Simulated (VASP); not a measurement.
# NO on the (1 1 0) face of CdTe

Aim: how strongly NO binds to the (1 1 0) face of CdTe, and how it shifts the vacuum level. The molecule starts over a top site, flat. The start is a cell from a database of measured crystal structures.

Main program and level: VASP 6.6.1; PBE with D3(BJ); plane waves and PAW (Cd, Te), in the first sound run; inputs show where later runs differ.

The database entry behind the starting cell differs from later determinations by our own check (an axis about 1.1 % short against later determinations), so it need not match the best structure at ambient conditions.

### 1. The starting structure

The cell holds 12 atoms: 6 Cd and 6 Te. Its edges and angles: a = 9.065 Å, b = 6.410 Å, c = 22.533 Å, α = 90.0°, β = 90.0°, γ = 90.0°. It derives from CdTe. the (1 1 0) slab of CdTe, cut from the database cell. Vacuum lies along c.

### 2. Surface relaxation

The free atoms relax, while those held by selective dynamics keep their cut positions.

Input file INCAR:

```
SYSTEM = CdTe
PREC = Normal
ENCUT = 400
EDIFF = 1E-05
NELM = 120
ISMEAR = 0
SIGMA = 0.05
LREAL = Auto
ALGO = Fast
GGA = PE
IVDW = 12
NBANDS = 66
LORBIT = 11
LWAVE = .FALSE.
LCHARG = .FALSE.
NCORE = 4
IBRION = 2
NSW = 40
ISIF = 2
EDIFFG = -0.03
POTIM = 0.4
MAXMIX = 40
IDIPOL = 3
LDIPOL = .TRUE.
DIPOL = 0.5 0.5 0.433
```

Input file POSCAR:

```
CdTe
1.0
    9.0651089348      0.0000000000      0.0000000000
    0.0000000000      6.4100000000      0.0000000000
    0.0000000000      0.0000000000     22.5325544674
Cd Te
6 6
Selective dynamics
Direct
    0.2500000000      0.5000000000      0.3328517400  F F F
    0.7500000000      0.5000000000      0.3328517400  F F F
    0.5000000000      0.0000000000      0.4334296500  T T T
    0.0000000000      0.0000000000      0.4334296500  T T T
    0.7500000000      0.5000000000      0.5340075600  T T T
    0.2500000000      0.5000000000      0.5340075600  T T T
    0.5000000000      0.2500000000      0.3328517400  F F F
    0.0000000000      0.2500000000      0.3328517400  F F F
    0.7500000000      0.7500000000      0.4334296500  T T T
    0.2500000000      0.7500000000      0.4334296500  T T T
    0.0000000000      0.2500000000      0.5340075600  T T T
    0.5000000000      0.2500000000      0.5340075600  T T T
```

Input file KPOINTS:

```
Automatic mesh
0
Gamma
2 3 1
0 0 0
```

PAW data sets: Cd and Te (PBE family, release 64).

Launch:

```console
$ mpirun -np 4 vasp_std
```

The log of the run:

```text
[banner, memory and clock lines left out]
running    4 mpi-ranks, on    1 nodes
 distrk:  each k-point on    4 cores,    1 groups
 distr:  one band on    4 cores,    1 groups

 POSCAR found type information on POSCAR CdTe
 POSCAR found :  2 types and      12 ions
 LDA part: xc-table for (Slater+PW92), standard interpolation
 POSCAR, INCAR and KPOINTS ok, starting setup
 FFT: planning ... GRIDC
 FFT: planning ... GRID_SOFT
 FFT: planning ... GRID
 WAVECAR not read
 entering main loop
       N       E                     dE             d eps       ncg     rms          rms(c)
DAV:   1     0.812423609037E+03    0.81242E+03   -0.32546E+04   528   0.985E+02
DAV:   2     0.540062591777E+02   -0.75842E+03   -0.73453E+03   690   0.253E+02
DAV:   3    -0.255167463154E+02   -0.79523E+02   -0.79047E+02   582   0.907E+01
DAV:   4    -0.278099558793E+02   -0.22932E+01   -0.22885E+01   632   0.152E+01
DAV:   5    -0.278660542041E+02   -0.56098E-01   -0.56088E-01   638   0.241E+00    0.137E+01
RMM:   6    -0.255395170557E+02    0.23265E+01   -0.44063E+00   528   0.686E+00    0.106E+01
RMM:   7    -0.252988888332E+02    0.24063E+00   -0.29059E+00   528   0.390E+00    0.245E+00
RMM:   8    -0.252647622295E+02    0.34127E-01   -0.17047E-01   528   0.139E+00    0.124E+00
RMM:   9    -0.252625540592E+02    0.22082E-02   -0.57795E-02   528   0.664E-01    0.557E-01
RMM:  10    -0.252643589295E+02   -0.18049E-02   -0.69393E-03   538   0.364E-01    0.159E-01
RMM:  11    -0.252661940141E+02   -0.18351E-02   -0.21943E-03   545   0.133E-01    0.735E-02
RMM:  12    -0.252668334802E+02   -0.63947E-03   -0.62479E-04   556   0.835E-02    0.568E-02
RMM:  13    -0.252670940108E+02   -0.26053E-03   -0.15544E-04   412   0.320E-02    0.542E-02
RMM:  14    -0.252674746248E+02   -0.38061E-03   -0.10647E-04   397   0.321E-02    0.141E-02
RMM:  15    -0.252674808642E+02   -0.62394E-05   -0.10851E-05   325   0.987E-03
   1 F= -.28038204E+02 E0= -.28038204E+02  d E =-.280382E+02
 curvature:   0.00 expect dE= 0.000E+00 dE for cont linesearch  0.000E+00
 trial: gam= 0.00000 g(F)=  0.168E+00 g(S)=  0.000E+00 ort = 0.000E+00 (trialstep = 0.100E+01)
 search vector abs. value=  0.168E+00
 bond charge predicted
       N       E                     dE             d eps       ncg     rms          rms(c)
DAV:   1    -0.254093997124E+02   -0.14193E+00   -0.23021E+01   536   0.175E+01    0.908E-01
RMM:   2    -0.254268550841E+02   -0.17455E-01   -0.20999E-01   528   0.176E+00    0.291E-01
RMM:   3    -0.254294644454E+02   -0.26094E-02   -0.28763E-02   529   0.684E-01    0.253E-01
RMM:   4    -0.254297887914E+02   -0.32435E-03   -0.53973E-03   531   0.284E-01    0.186E-01
RMM:   5    -0.254300139226E+02   -0.22513E-03   -0.17936E-03   547   0.151E-01    0.741E-02
RMM:   6    -0.254300156311E+02   -0.17085E-05   -0.35068E-04   523   0.603E-02    0.330E-02
RMM:   7    -0.254300716504E+02   -0.56019E-04   -0.10870E-04   438   0.320E-02    0.139E-02
RMM:   8    -0.254300941866E+02   -0.22536E-04   -0.20799E-05   345   0.148E-02    0.572E-03
RMM:   9    -0.254300992080E+02   -0.50214E-05   -0.55171E-06   300   0.795E-03
   2 F= -.28194046E+02 E0= -.28194046E+02  d E =-.155842E+00
[... from here on, the cycles between the ionic steps are left out ...]
   3 F= -.28515779E+02 E0= -.28515779E+02  d E =-.477576E+00
   4 F= -.28604660E+02 E0= -.28604660E+02  d E =-.566456E+00
   5 F= -.28643349E+02 E0= -.28643349E+02  d E =-.605145E+00
   6 F= -.28818092E+02 E0= -.28818092E+02  d E =-.174743E+00
   7 F= -.29114998E+02 E0= -.29114998E+02  d E =-.471649E+00
   8 F= -.29121978E+02 E0= -.29121978E+02  d E =-.478629E+00
   9 F= -.29243222E+02 E0= -.29243222E+02  d E =-.121244E+00
  10 F= -.29265164E+02 E0= -.29265164E+02  d E =-.143186E+00
  11 F= -.29265272E+02 E0= -.29265272E+02  d E =-.143293E+00
  12 F= -.29272363E+02 E0= -.29272363E+02  d E =-.709112E-02
  13 F= -.29281791E+02 E0= -.29281791E+02  d E =-.165199E-01
  14 F= -.29285447E+02 E0= -.29285447E+02  d E =-.201752E-01
  15 F= -.29286461E+02 E0= -.29286461E+02  d E =-.211897E-01
  16 F= -.29293745E+02 E0= -.29293745E+02  d E =-.728327E-02
  17 F= -.29305303E+02 E0= -.29305303E+02  d E =-.188412E-01
  18 F= -.29305506E+02 E0= -.29305506E+02  d E =-.190446E-01
  19 F= -.29311309E+02 E0= -.29311309E+02  d E =-.580304E-02
  20 F= -.29315522E+02 E0= -.29315522E+02  d E =-.100159E-01
  21 F= -.29322175E+02 E0= -.29322175E+02  d E =-.665368E-02
  22 F= -.29324461E+02 E0= -.29324461E+02  d E =-.893969E-02
  23 F= -.29324527E+02 E0= -.29324527E+02  d E =-.900510E-02
  24 F= -.29326313E+02 E0= -.29326313E+02  d E =-.178588E-02
  25 F= -.29326864E+02 E0= -.29326864E+02  d E =-.233668E-02
  26 F= -.29327054E+02 E0= -.29327054E+02  d E =-.252757E-02
  27 F= -.29328129E+02 E0= -.29328129E+02  d E =-.107509E-02
  28 F= -.29328613E+02 E0= -.29328613E+02  d E =-.155833E-02
  29 F= -.29329837E+02 E0= -.29329837E+02  d E =-.122421E-02
 ZBRENT: can't locate minimum, use default step
 trial-energy change:   -0.001224  1 .order   -0.001182   -0.001318   -0.001045
 step:  10.3727(harm= 12.5531)  dis= 0.02410  next Energy=   -29.331802 (dE=-0.319E-02)
 bond charge predicted
       N       E                     dE             d eps       ncg     rms          rms(c)
DAV:   1    -0.265704669834E+02    0.24319E-02   -0.14596E+01   528   0.134E+01    0.442E-01
RMM:   2    -0.265766848885E+02   -0.62179E-02   -0.67775E-02   528   0.110E+00    0.230E-01
RMM:   3    -0.265778477390E+02   -0.11629E-02   -0.10978E-02   533   0.428E-01    0.157E-01
RMM:   4    -0.265782114265E+02   -0.36369E-03   -0.23393E-03   554   0.189E-01    0.215E-01
RMM:   5    -0.265782318108E+02   -0.20384E-04   -0.45964E-04   548   0.839E-02    0.206E-01
RMM:   6    -0.265781832753E+02    0.48535E-04   -0.13310E-04   501   0.438E-02    0.159E-01
RMM:   7    -0.265781664609E+02    0.16814E-04   -0.74528E-05   457   0.319E-02    0.114E-01
RMM:   8    -0.265781829544E+02   -0.16493E-04   -0.38969E-05   403   0.221E-02    0.784E-02
RMM:   9    -0.265781905077E+02   -0.75533E-05   -0.99549E-06   312   0.112E-02
  30 F= -.29331485E+02 E0= -.29331485E+02  d E =-.287250E-02
 curvature:  -9.27 expect dE=-0.770E-03 dE for cont linesearch -0.982E-04
 trial: gam= 0.00000 g(F)=  0.831E-04 g(S)=  0.000E+00 ort = 0.914E-04 (trialstep = 0.415E+01)
 search vector abs. value=  0.831E-04
 reached required accuracy - stopping structural energy minimisation
```

The job ended after 8.9 min (4 MPI ranks of AMD EPYC 7R43, shared host; peak memory 0.99 GiB).

Lines that name or quote the potential files are left out of all logs, and their timing lines are given in words.

From OUTCAR (step 2):

```text
ion  position               nearest neighbor table
   1  0.250  0.500  0.333-   7 2.78   8 2.78  10 2.78
   2  0.750  0.500  0.333-   7 2.78   8 2.78   9 2.78
   3  0.500  0.000  0.433-   9 2.78  10 2.78   7 2.78  12 2.78
   4  0.000  0.000  0.433-   9 2.78  10 2.78   8 2.78  11 2.78
   5  0.750  0.500  0.534-  11 2.78  12 2.78   9 2.78
   6  0.250  0.500  0.534-  11 2.78  12 2.78  10 2.78
   7  0.500  0.250  0.333-   1 2.78   2 2.78   3 2.78
   8  0.000  0.250  0.333-   1 2.78   2 2.78   4 2.78
   9  0.750  0.750  0.433-   3 2.78   4 2.78   2 2.78   5 2.78
  10  0.250  0.750  0.433-   3 2.78   4 2.78   1 2.78   6 2.78
  11  0.000  0.250  0.534-   5 2.78   6 2.78   4 2.78
  12  0.500  0.250  0.534-   5 2.78   6 2.78   3 2.78

  LATTYP: Found a simple orthorhombic cell.
 ALAT       =     6.4100000000
 B/A-ratio  =     1.4142135624
 C/A-ratio  =     3.5152191057

 Subroutine GETGRP returns: Found  4 space group operations
 (whereof  2 operations were pure point group operations)

The static configuration has the point symmetry C_1h.
 The point group associated with its full space group is C_2v.

 Found      4 irreducible k-points:

   k-points           NKPTS =      4   k-points in BZ     NKDIM =      4   number of bands    NBANDS=     66

   dimension x,y,z NGX =    48 NGY =   32 NGZ =  112
   dimension x,y,z NGXF=    96 NGYF=   64 NGZF=  224

   ENCUT  =  400.0 eV  29.40 Ry    5.42 a.u.  14.78 10.45 36.74*2*pi/ulx,y,z

   NELECT =     108.0000    total number of electrons

 k-points in reciprocal lattice and weights: Automatic mesh
   0.00000000  0.00000000  0.00000000       0.167
   0.50000000  0.00000000  0.00000000       0.167
   0.00000000  0.33333333  0.00000000       0.333
   0.50000000  0.33333333  0.00000000       0.333

 Edisp (eV)   -2.75693

 dipolmoment           0.000000      0.000000      0.115099 electrons x Angstroem

 average (electrostatic) potential at core
       1 -44.2294       2 -44.2294       3 -44.0394       4 -44.0394       5 -44.1613
       6 -44.1613       7 -96.0675       8 -96.0675       9 -96.4551      10 -96.4551
      11 -96.1700      12 -96.1700

 E-fermi :  -2.3948

 k-point     1 :       0.0000    0.0000    0.0000
  band No.  band energies     occupation
    ...
     50      -3.5087      2.00000
     51      -3.3164      2.00000
     52      -3.3066      2.00000
     53      -3.2407      2.00000
     54      -2.6563      2.00000
     55      -1.4986      0.00000
     56      -0.9370      0.00000
     57      -0.3850      0.00000
     58      -0.2919      0.00000
     59       0.1404      0.00000
    ...

 k-point     2 :       0.5000    0.0000    0.0000
  band No.  band energies     occupation
    ...
     50      -3.9639      2.00000
     51      -3.4617      2.00000
     52      -3.4617      2.00000
     53      -3.3222      2.00000
     54      -3.3222      2.00000
     55      -0.8189      0.00000
     56      -0.8189      0.00000
     57      -0.0611      0.00000
     58      -0.0611      0.00000
     59       0.3603      0.00000
    ...

 k-point     3 :       0.0000    0.3333    0.0000
  band No.  band energies     occupation
    ...
     50      -3.4563      2.00000
     51      -3.2970      2.00000
     52      -3.2392      2.00000
     53      -3.2211      2.00000
     54      -3.0611      2.00000
     55      -1.1314      0.00000
     56      -0.9670      0.00000
     57      -0.4094      0.00000
     58      -0.1583      0.00000
     59       0.1263      0.00000
    ...

 Edisp (eV)   -2.75329

  Total      -0.08846    -2.21010    -0.68083     0.00000     0.34421     0.00000
  in kB      -0.10825    -2.70446    -0.83311     0.00000     0.42120     0.00000
  external pressure =       -1.22 kB  Pullay stress =        0.00 kB

  energy-cutoff  :      400.00
  volume of cell :     1309.31
      direct lattice vectors                 reciprocal lattice vectors
     9.065108935  0.000000000  0.000000000     0.110313070  0.000000000  0.000000000
     0.000000000  6.410000000  0.000000000     0.000000000  0.156006240  0.000000000
     0.000000000  0.000000000 22.532554467     0.000000000  0.000000000  0.044380232

 POSITION                                       TOTAL-FORCE (eV/Angst)
 -----------------------------------------------------------------------------------
      2.26628      3.20500      7.50000        -0.000000     -0.186658      0.559704
      6.79883      3.20500      7.50000        -0.000000     -0.186658      0.559704
      4.53255      0.39454     10.07533         0.000000     -0.000100     -0.012178
      0.00000      0.39454     10.07533        -0.000000     -0.000100     -0.012178
      6.79883      3.08047     11.50261        -0.000000      0.014487      0.006625
      2.26628      3.08047     11.50261        -0.000000      0.014487      0.006625
      4.53255      1.60250      7.50000        -0.000000      0.151624     -0.575421
      0.00000      1.60250      7.50000        -0.000000      0.151624     -0.575421
      6.79883      5.12814      9.61107        -0.000000      0.001290      0.004658
      2.26628      5.12814      9.61107        -0.000000      0.001290      0.004658
      0.00000      1.78130     12.49105        -0.000000      0.019357      0.016611
      4.53255      1.78130     12.49105        -0.000000      0.019357      0.016611
 -----------------------------------------------------------------------------------
    total drift:                               -0.000000     -0.039259      0.029785

  FREE ENERGIE OF THE ION-ELECTRON SYSTEM (eV)
  ---------------------------------------------------
  free  energy   TOTEN  =       -29.3314852183 eV

  energy  without entropy=      -29.3314852183  energy(sigma->0) =      -29.33148522

 reached required accuracy - stopping structural energy minimisation

 vacuum level on the upper side and lower side of the slab         2.444         2.077

 total charge
# of ion       s       p       d       tot
------------------------------------------
    1        0.501   0.249   9.530  10.280
    2        0.501   0.249   9.530  10.280
    3        0.470   0.306   9.525  10.301
    4        0.470   0.306   9.525  10.301
    5        0.503   0.264   9.524  10.290
    6        0.503   0.264   9.524  10.290
    7        1.367   2.015   0.017   3.399
    8        1.367   2.015   0.017   3.399
    9        1.356   2.037   0.020   3.413
   10        1.356   2.037   0.020   3.413
   11        1.372   2.002   0.018   3.392
   12        1.372   2.002   0.018   3.392
--------------------------------------------------
tot         11.137  13.743  57.269  82.150

[... 1 further part left out ...]
```

CONTCAR:

```
CdTe
   1.00000000000000
     9.0651089347999996    0.0000000000000000    0.0000000000000000
     0.0000000000000000    6.4100000000000001    0.0000000000000000
     0.0000000000000000    0.0000000000000000   22.5325544674000007
  Cd              Te
     6     6
Selective dynamics
Direct
     0.2500000000000000    0.5000000000000000    0.3328517400000024   F   F   F
     0.7500000000000000    0.5000000000000000    0.3328517400000024   F   F   F
     0.5000000000000000    0.0615503203253343    0.4471454153685885   T   T   T
     0.0000000000000000    0.0615503203253343    0.4471454153685885   T   T   T
     0.7500000000000000    0.4805721124614444    0.5104883889273470   T   T   T
     0.2500000000000000    0.4805721124614444    0.5104883889273470   T   T   T
     0.5000000000000000    0.2500000000000000    0.3328517400000024   F   F   F
     0.0000000000000000    0.2500000000000000    0.3328517400000024   F   F   F
     0.7500000000000000    0.8000211987983382    0.4265415703575843   T   T   T
     0.2500000000000000    0.8000211987983382    0.4265415703575843   T   T   T
     0.0000000000000000    0.2778943618577492    0.5543556737468754   T   T   T
     0.5000000000000000    0.2778943618577492    0.5543556737468754   T   T   T
```

The gap is read on the k-mesh alone, so it is an upper bound where the band edges lie off the mesh. The run keeps the 2 symmetry operations of its start, so it cannot find a distortion of lower symmetry.

Step by step (22 of 30):

```tsv
step	energy less that of the first step (eV)	largest force (eV/Å)
1	0.0000	1.0871
2	-0.1558	0.9135
4	-0.5665	1.1791
5	-0.6051	1.0386
7	-1.0768	0.8643
8	-1.0838	0.8208
9	-1.2050	0.3518
11	-1.2271	0.1520
12	-1.2342	0.1269
13	-1.2436	0.1021
15	-1.2483	0.1583
16	-1.2555	0.1347
18	-1.2673	0.1784
19	-1.2731	0.1407
20	-1.2773	0.1296
22	-1.2863	0.0677
23	-1.2863	0.0644
24	-1.2881	0.0401
26	-1.2889	0.0748
27	-1.2899	0.0485
29	-1.2916	0.0428
30	-1.2933	0.0255
```

The atoms that moved most (Å):

```tsv
atom	dx	dy	dz	length
Cd6	0.000	-0.125	-0.530	0.544
Cd5	0.000	-0.125	-0.530	0.544
Cd4	0.000	0.395	0.309	0.501
Cd3	0.000	0.395	0.309	0.501
Te11	0.000	0.179	0.458	0.492
Te12	0.000	0.179	0.458	0.492
Te9	0.000	0.321	-0.155	0.356
Te10	0.000	0.321	-0.155	0.356
```

The relaxed structure:

```
Cd Te
1.0
     9.06511    0.00000    0.00000
     0.00000    6.41000    0.00000
     0.00000    0.00000   22.53255
Cd Te
6 6
Cartesian
  2.2663 3.2050 7.5000
  6.7988 3.2050 7.5000
  4.5326 0.3945 10.0753
  0.0000 0.3945 10.0753
  6.7988 3.0805 11.5026
  2.2663 3.0805 11.5026
  4.5326 1.6025 7.5000
  0.0000 1.6025 7.5000
  6.7988 5.1281 9.6111
  2.2663 5.1281 9.6111
  0.0000 1.7813 12.4910
  4.5326 1.7813 12.4910
```

A gap read on the k-mesh alone can miss the band edges.

This step gave:

```
electronic cycles              : 280
electrons                      : 108
free energy (TOTEN)            : -29.33 eV
Fermi energy                   : -2.395 eV
metallic                       : no
dipole moment                  : 0, 0, 0.1151 e·Å
gap on the k-mesh              : 1.158 eV
least direct gap on the k-mesh : 1.158 eV
```

The run ended after 30 ionic steps, 1.293 eV below its first step, once the forces on the free atoms met EDIFFG = -0.03.

VASP counts the dipole in electrons times Å, so a positive number points the physical dipole along −c.

(Part 1 of 9 ends here.)

[Lines on the potential files, build, host, timing and source positions are cut from VASP's logs without a mark.]

[Logs are printed without paths, hosts, clocks, repeated set-up lines and the standing remarks that a program may print on its own settings, such as how far it seeks lower states.]

[Hosts, paths, dates, database ids (printed as entryN), source tags and the programs' standing remarks are cut or masked in the printed files.]

[Runs that stopped without an error message from VASP are left out.]

[In band tables of VASP the shares of atoms and orbitals are scaled to a sum of 1 inside the atoms' spheres.]
